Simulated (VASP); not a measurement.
# BaNaH6Ir (F-43m) in VASP: single point with vdW-DF

Aim: the single point of BaNaH6Ir with vdW-DF.

All numbers are computed with VASP 6.6.1; they aren't measurements. Logs are shortened: lines on timing, memory, paths and dates and some standing lists are left out, and cuts for length are marked.

### Step 1. The structure

The structure is cubic, space group F-43m (No. 216). Conventional cell: a = 7.845 Å, b = 7.845 Å, c = 7.845 Å, α = 90.00°, β = 90.00°, γ = 90.00°. Around Ir (site symmetry -43m) lie 6 H at 1.69 Å. Ba (site symmetry -43m) is surrounded by 12 H at 2.79 Å. Around Na (site symmetry -43m) lie 12 H at 2.79 Å. H (site symmetry 2mm) is surrounded by 1 Ir at 1.69 Å.

The cell comes from a database or a generator and needn't be the stable form of this composition.

### Step 2. Single point, vdW-DF

Contents of INCAR:

```
SYSTEM = BaNaH6Ir
  PREC = Accurate
  ENCUT = 900
  EDIFF = 1E-6
  ISMEAR = -1
  SIGMA = 0.05
  LREAL = .False.
  LASPH = .True.
  NELM = 60
  ALGO = Fast
  ISIF = 2
  LWAVE = .False.
  LCHARG = .True.
  GGA = RE
  LUSE_VDW = .True.
  AGGAC = 0.0
  LELF = .True.
  LVHAR = .True.
```

Contents of KPOINTS:

```
regular mesh
0
Gamma
  6 6 6
  0 0 0
```

Contents of POSCAR:

```
BaNaH6Ir
1.0
    0.0000000000      3.9225490000      3.9225490000
    3.9225490000      0.0000000000      3.9225490000
    3.9225490000      3.9225490000      0.0000000000
Ir Ba Na H
1 1 1 6
Direct
    0.0000000000      0.0000000000      0.0000000000
    0.2500000000      0.2500000000      0.2500000000
    0.7500000000      0.7500000000      0.7500000000
    0.7849730000      0.2150270000      0.7849730000
    0.7849730000      0.7849730000      0.2150270000
    0.2150270000      0.7849730000      0.7849730000
    0.2150270000      0.7849730000      0.2150270000
    0.2150270000      0.2150270000      0.7849730000
    0.7849730000      0.2150270000      0.2150270000
```

Potentials or basis: VASP PAW PBE potentials, release 64 (Ir, Ba_sv, Na_pv, H_h).

The run is started by

```bash
$ cat potpaw_PBE.64/Ir/POTCAR potpaw_PBE.64/Ba_sv/POTCAR potpaw_PBE.64/Na_pv/POTCAR potpaw_PBE.64/H_h/POTCAR > POTCAR
$ mpirun -np 1 vasp_std > vasp.out
```

OUTCAR:

```text
SYSTEM = BaNaH6Ir
   PREC = Accurate
   ENCUT = 900
   EDIFF = 1E-6
   ISMEAR = -1
   LREAL = .False.
   LASPH = .True.
   NELM = 60
   ISIF = 2
   GGA = RE

 ion  position               nearest neighbor table
   1  0.000  0.000  0.000-   4 1.69   5 1.69   6 1.69   7 1.69   8 1.69   9 1.69   2 3.40   2 3.40
                             2 3.40   2 3.40
   2  0.250  0.250  0.250-   4 2.79   5 2.79   9 2.79   5 2.79   6 2.79   7 2.79   4 2.79   6 2.79
                             8 2.79   7 2.79   8 2.79   9 2.79   1 3.40   1 3.40   1 3.40   1 3.40
   3  0.750  0.750  0.750-
   4  0.785  0.215  0.785-   1 1.69   2 2.79   2 2.79
   5  0.785  0.785  0.215-   1 1.69   2 2.79   2 2.79
   6  0.215  0.785  0.785-   1 1.69   2 2.79   2 2.79
   7  0.215  0.785  0.215-   1 1.69   2 2.79   2 2.79
   8  0.215  0.215  0.785-   1 1.69   2 2.79   2 2.79
   9  0.785  0.215  0.215-   1 1.69   2 2.79   2 2.79

  LATTYP: Found a face centered cubic cell.
 ALAT       =     7.8450980000

  Lattice vectors:

 A1 = (   0.0000000000,   3.9225490000,   3.9225490000)
 A2 = (   3.9225490000,   0.0000000000,   3.9225490000)
 A3 = (   3.9225490000,   3.9225490000,   0.0000000000)

Analysis of symmetry for initial positions (statically):
=====================================================================
 Subroutine PRICEL returns:
 Original cell was already a primitive cell.

 Routine SETGRP: Setting up the symmetry group for a
 face centered cubic supercell.

 Subroutine GETGRP returns: Found 24 space group operations
 (whereof 24 operations were pure point group operations)
 out of a pool of 48 trial point group operations.

The static configuration has the point symmetry T_d .

Analysis of symmetry for dynamics (positions and initial velocities):
=====================================================================
 Subroutine PRICEL returns:
 Original cell was already a primitive cell.

 Routine SETGRP: Setting up the symmetry group for a
 face centered cubic supercell.

 Subroutine GETGRP returns: Found 24 space group operations
 (whereof 24 operations were pure point group operations)
 out of a pool of 48 trial point group operations.

The dynamic configuration has the point symmetry T_d .

 Subroutine INISYM returns: Found 24 space group operations
 (whereof 24 operations are pure point group operations),
 and found     1 'primitive' translations

----------------------------------------------------------------------------------------

                                     Primitive cell

  volume of cell :     120.7077

  direct lattice vectors                    reciprocal lattice vectors
     0.000000000  3.922549000  3.922549000    -0.127468134  0.127468134  0.127468134
     3.922549000  0.000000000  3.922549000     0.127468134 -0.127468134  0.127468134
     3.922549000  3.922549000  0.000000000     0.127468134  0.127468134 -0.127468134

  length of vectors
     5.547321995  5.547321995  5.547321995     0.220781284  0.220781284  0.220781284

  position of ions in fractional coordinates (direct lattice)
     0.000000000  0.000000000  0.000000000
     0.250000000  0.250000000  0.250000000
     0.750000000  0.750000000  0.750000000
     0.784973000  0.215027000  0.784973000
     0.784973000  0.784973000  0.215027000
     0.215027000  0.784973000  0.784973000
     0.215027000  0.784973000  0.215027000
     0.215027000  0.215027000  0.784973000
     0.784973000  0.215027000  0.215027000

  ion indices of the primitive-cell ions
   primitive index   ion index
                 1           1
                 2           2
                 3           3
                 4           4
                 5           5
                 6           6
                 7           7
                 8           8
                 9           9

----------------------------------------------------------------------------------------

 KPOINTS: regular mesh

Automatic generation of k-mesh.
 Grid dimensions read from file:
 generate k-points for:    6    6    6

 Generating k-lattice:

  Cartesian coordinates                     Fractional coordinates (reciprocal lattice)
    -0.021244689  0.021244689  0.021244689     0.166666667  0.000000000  0.000000000
     0.021244689 -0.021244689  0.021244689     0.000000000  0.166666667  0.000000000
     0.021244689  0.021244689 -0.021244689     0.000000000  0.000000000  0.166666667

  Length of vectors
     0.036796881  0.036796881  0.036796881

  Shift w.r.t. Gamma in fractional coordinates (k-lattice)
     0.000000000  0.000000000  0.000000000

 Subroutine IBZKPT returns following result:
 ===========================================

 Found     16 irreducible k-points:

 Following reciprocal coordinates:
            Coordinates               Weight
  0.000000  0.000000  0.000000      1.000000
  0.166667  0.000000  0.000000      8.000000
  0.333333  0.000000  0.000000      8.000000
  0.500000  0.000000  0.000000      4.000000
  0.166667  0.166667  0.000000      6.000000
  0.333333  0.166667  0.000000     24.000000
[... 8 lines left out ...]
 -0.333333  0.333333  0.166667     24.000000
 -0.333333  0.500000  0.166667     12.000000
   k-points           NKPTS =     16   k-points in BZ     NKDIM =     16   number of bands    NBANDS=     21
   number of dos      NEDOS =    301   number of ions     NIONS =      9
   total plane-waves  NPLWV = 157464
   dimension x,y,z NGX =    54 NGY =   54 NGZ =   54
   dimension x,y,z NGXF=   108 NGYF=  108 NGZF=  108
   ions per type =               1   1   1   6
   NGX,Y,Z   is equivalent  to a cutoff of  16.18, 16.18, 16.18 a.u.
   NGXF,Y,Z  is equivalent  to a cutoff of  32.37, 32.37, 32.37 a.u.
 SYSTEM =  BaNaH6Ir
   PREC   = accura    normal or accurate (medium, high low for compatibility)
   ISTART =      0    job   : 0-new  1-cont  2-samecut
   ICHARG =      2    charge: 1-file 2-atom 10-const
   ISPIN  =      1    spin polarized calculation?
   LNONCOLLINEAR =      F non collinear calculations
   LSORBIT =      F    spin-orbit coupling
   LASPH  =      T    aspherical Exc in radial PAW
   ENCUT  =  900.0 eV  66.15 Ry    8.13 a.u.  13.57 13.57 13.57*2*pi/ulx,y,z
   NELM   =     60;   NELMIN=  2; NELMDL= -5     # of ELM steps
   EDIFF  = 0.1E-05   stopping-criterion for ELM
   LREAL  =      F    real-space projection
   EDIFFG = 0.1E-04   stopping-criterion for IOM
   NSW    =      0    number of steps for IOM
   IBRION =     -1    ionic relax: 0-MD 1-quasi-New 2-CG
   NFREE  =      0    steps in history (QN), initial steepest desc. (CG)
   ISIF   =      2    stress and relaxation
   ISYM   =      2    0-nonsym 1-usesym 2-fastsym
   POTIM  = 0.5000    time-step for ionic-motion
   TEBEG  =    0.0;   TEEND  =   0.0 temperature during run
   PSTRESS=    0.0 pullay stress
   NELECT =      32.0000    total number of electrons
   NUPDOWN=      -1.0000    fix difference up-down
   EMIN   =  10.00;   EMAX   =-10.00  energy-range for DOS
   EFERMI =   0.00;   METHOD = LEGACY
   ISMEAR =    -1;   SIGMA  =   0.05  broadening in eV -4-tet -1-fermi 0-gaus
   EFERMI_NEDOS =   21; number of points for ismear=-14 and -15
   IALGO  =     68    algorithm
   IMIX   =      4    mixing-type and parameters
     AMIX     =   0.40;   BMIX     =  1.00
     AMIX_MAG =   1.60;   BMIX_MAG =  1.00
  volume/ion in A,a.u.               =      13.41        90.51
  Fermi-wavevector in a.u.,A,eV,Ry     =   1.051671  1.987369 15.048197  1.106011
  Thomas-Fermi vector in A             =   2.186723
   LORBIT       =      0    0 simple, 1 ext, 2 COOP (PROOUT), +10 PAW based schemes
   GGA     = RE    functional components
   LHFCALC =     F    Hartree Fock is set to
   AEXX    =    0.0000 exact exchange contribution
   IVDW_NL    =     1    kernel type
   BPARAM     = 6.3000
   IVDW    =     0    specifies the selected vdW correction
   LEPSILON=     F    determine dielectric tensor
   LRPA    =     F    only Hartree local field effects (RPA)
 non-spin polarized calculation
 RMM-DIIS sequential band-by-band and
  energy-cutoff  :      900.00
  volume of cell :      120.71
 maximum number of plane-waves:      7463
   NGX = 27   NGY = 27   NGZ = 27

 number of electron      32.0000002 magnetization

 Free energy of the ion-electron system (eV)
  ---------------------------------------------------
  ext. energy  EPLUGINS =         0.00000000
  ---------------------------------------------------
  free energy    TOTEN  =       -30.22707645 eV

  energy without entropy =      -30.22707645  energy(sigma->0) =      -30.22707645

 E-fermi :   0.9713     XC(G=0):  -8.3282

 val. band max:       -0.3265464815   @ k =   0.0000   0.0000   0.0000
 cond. band min:       2.8852016354   @ k =   0.5000   0.5000   0.0000
 fundamental gap:      3.2117481169
 Fermi energy:         0.9712851109

 k-point     1 :       0.0000    0.0000    0.0000
  band No.  band energies     occupation
      1     -25.8994      2.00000
      2     -23.1432      2.00000
      3     -23.1432      2.00000
      4     -23.1432      2.00000
      5     -11.1446      2.00000
      6     -11.1446      2.00000
[... 13 lines left out ...]
     20       7.0822      0.00000
     21       7.0822      0.00000

 k-point     2 :       0.1667    0.0000    0.0000
  band No.  band energies     occupation
      1     -25.8984      2.00000
      2     -23.1433      2.00000
      3     -23.1433      2.00000
      4     -23.1433      2.00000
      5     -11.1916      2.00000
      6     -11.1511      2.00000
[... 13 lines left out ...]
     20       6.5557      0.00000
     21       7.5079      0.00000
[... 295 lines left out ...]
      5     -11.3004      2.00000
      6     -11.2290      2.00000
[... 13 lines left out ...]
     20       5.5192      0.00000
     21       6.0626      0.00000

 k-point    16 :      -0.3333    0.5000    0.1667
  band No.  band energies     occupation
      1     -25.8936      2.00000
      2     -23.1438      2.00000
      3     -23.1435      2.00000
      4     -23.1434      2.00000
      5     -11.3121      2.00000
      6     -11.2237      2.00000
[... 13 lines left out ...]
     20       5.3717      0.00000
     21       5.9046      0.00000

------------------------ aborting loop because EDIFF is reached ----------------------------------------

  FORCE on cell =-STRESS in cart. coord.  units (eV):
  Direction    XX          YY          ZZ          XY          YZ          ZX
  --------------------------------------------------------------------------------------
  -------------------------------------------------------------------------------------
  Total        1.4648216      1.4648216      1.4648216      0.0000000     -0.0000000     -0.0000000
  in kB       19.4428619     19.4428619     19.4428619      0.0000000     -0.0000000     -0.0000000
  external PRESSURE =      19.4428619 kB  Pullay stress =       0.0000000 kB

 VOLUME and BASIS-vectors are now :
 -----------------------------------------------------------------------------
  energy-cutoff  :      900.00
  volume of cell :      120.71
      direct lattice vectors                 reciprocal lattice vectors
     0.000000000  3.922549000  3.922549000    -0.127468134  0.127468134  0.127468134
     3.922549000  0.000000000  3.922549000     0.127468134 -0.127468134  0.127468134
     3.922549000  3.922549000  0.000000000     0.127468134  0.127468134 -0.127468134

 POSITION                                       TOTAL-FORCE (eV/Angst)
 -----------------------------------------------------------------------------------
      0.00000      0.00000      0.00000        -0.000000     -0.000000     -0.000000
      1.96127      1.96127      1.96127        -0.000000     -0.000000     -0.000000
      5.88382      5.88382      5.88382        -0.000000     -0.000000     -0.000000
      3.92255      6.15819      3.92255        -0.000000     -0.221078     -0.000000
      3.92255      3.92255      6.15819        -0.000000     -0.000000     -0.221078
      6.15819      3.92255      3.92255        -0.221078     -0.000000     -0.000000
      3.92255      1.68691      3.92255        -0.000000      0.221078     -0.000000
      3.92255      3.92255      1.68691        -0.000000     -0.000000      0.221078
      1.68691      3.92255      3.92255         0.221078     -0.000000     -0.000000
 -----------------------------------------------------------------------------------
    total drift:                                0.000001      0.000001      0.000001

  FREE ENERGIE OF THE ION-ELECTRON SYSTEM (eV)
  ---------------------------------------------------
  free  energy   TOTEN  =       -30.2270764510 eV

  energy  without entropy=      -30.2270764510  energy(sigma->0) =      -30.22707645

Total vdW correction in eV:      6.1572276
```

It took 6.7 min on 1 thread of Intel Xeon Platinum 8488C (Sapphire Rapids), shared host; peak memory 1.1 GiB.

What came out:

| Item | Value |
| --- | --- |
| Free energy | -30.2271 eV |
| Pressure | 1.9 GPa |
| Largest force | 0.221 eV/Å |
| Band gap on the k mesh | 3.21 eV, indirect (least direct gap 3.25 eV) |

Forces in eV/Å, atoms in the order of the input:
```
Ir   0.000  0.000  0.000
Ba   0.000  0.000  0.000
Na   0.000  0.000  0.000
H    0.000 -0.221  0.000
H    0.000  0.000 -0.221
H   -0.221  0.000  0.000
H    0.000  0.221  0.000
H    0.000  0.000  0.221
H    0.221  0.000  0.000
```

Levels at points of the mesh, in eV from the valence-band top:
```
           k point  band 14  band 15  band 16  band 17  band 18  band 19
(0.00, 0.00, 0.00)     0.00     0.00     0.00     4.78     5.26     5.26
(0.50, 0.00, 0.00)    -0.19    -0.05    -0.05     4.89     4.89     5.52
(0.50, 0.50, 0.00)    -0.28    -0.04    -0.04     3.21     5.40     5.65
```

Caveat: the PAW data sets were made with another functional, which shifts forces and pressure a little; spin-orbit coupling is left out, which moves the levels of the heavy elements.
